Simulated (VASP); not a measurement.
A run of VASP 6.6.1 is set up as follows.

File INCAR:

```
PREC = Accurate
ENCUT = 520
EDIFF = 1E-8
ISMEAR = 0
SIGMA = 0.01
LREAL = Auto
LASPH = T
NELM = 100
ALGO = Fast
ISIF = 2
LWAVE = F
LCHARG = F
GGA = PE
LEFG = T
NBANDS = 44
```

File KPOINTS:

```
regular mesh
0
Gamma
  3 5 5
```

The input POSCAR:

```
CsB3H8
1.0
    8.8723000000      0.0000000000      0.0000000000
    0.0000000000      4.3346000000      3.7149500000
    0.0000000000     -4.3346000000      3.7149500000
Cs B H
2 6 16
Direct
    0.2500000000      0.8214015956      0.1737321846
    0.7500000000      0.1737321846      0.8214015956
    0.3513709996      0.2212281209      0.7748879317
    0.6486290004      0.7748879317      0.2212281209
    0.1486290004      0.2212281209      0.7748879317
    0.8513709996      0.7748879317      0.2212281209
    0.2500000000      0.3971795838      0.5983136866
    0.7500000000      0.5983136866      0.3971795838
    0.0896911379      0.3543148279      0.6414925089
    0.9103088621      0.6414925089      0.3543148279
    0.4103088621      0.3543148279      0.6414925089
    0.5896911379      0.6414925089      0.3543148279
    0.1014595236      0.0260627984      0.6940863602
    0.8985404764      0.6940863602      0.0260627984
    0.3985404764      0.0260627984      0.6940863602
    0.6014595236      0.6940863602      0.0260627984
    0.1014549694      0.3024960766      0.9699170413
    0.8985450306      0.9699170413      0.3024960766
    0.3985450306      0.3024960766      0.9699170413
    0.6014549694      0.9699170413      0.3024960766
    0.2500000000      0.3371961728      0.3857014400
    0.7500000000      0.3857014400      0.3371961728
    0.2500000000      0.6099005380      0.6576034669
    0.7500000000      0.6576034669      0.6099005380
```

Potentials or basis: VASP PAW PBE potentials, release 64 (Cs_sv, B, H).

Launch:

```sh
$ cat potpaw_PBE.64/Cs_sv/POTCAR potpaw_PBE.64/B/POTCAR potpaw_PBE.64/H/POTCAR > POTCAR
$ mpirun -np 1 vasp_std > vasp.out
```

**Question.** Estimate the pressure.

**Answer.** 0.4 GPa.

**Question.** What does it give for the largest force?

**Answer.** 0.014 eV/Å.

Forces in eV/Å, atoms in the order of the input:
```
Cs   0.000 -0.003  0.001
Cs   0.000  0.003  0.001
B   -0.009 -0.003  0.000
B    0.009  0.003  0.000
B    0.009 -0.003  0.000
B   -0.009  0.003  0.000
B    0.000 -0.007  0.001
B    0.000  0.007  0.001
H   -0.006  0.012 -0.001
H    0.006 -0.012 -0.001
H    0.006  0.012 -0.001
H   -0.006 -0.012 -0.001
H   -0.006 -0.003 -0.006
H    0.006  0.003 -0.006
H    0.006 -0.003 -0.006
H   -0.006  0.003 -0.006
H   -0.006 -0.003  0.005
H    0.006  0.003  0.005
H    0.006 -0.003  0.005
H   -0.006  0.003  0.005
H    0.000  0.006 -0.007
H    0.000 -0.006 -0.007
H    0.000  0.005  0.007
H    0.000 -0.005  0.007
```

Run time: the VASP run behind this (24 atoms in its input) needed 9.5 min of wall time on one MPI rank of AMD EPYC 7R13 (Zen 3). The host was shared with other jobs, which can slow a run.
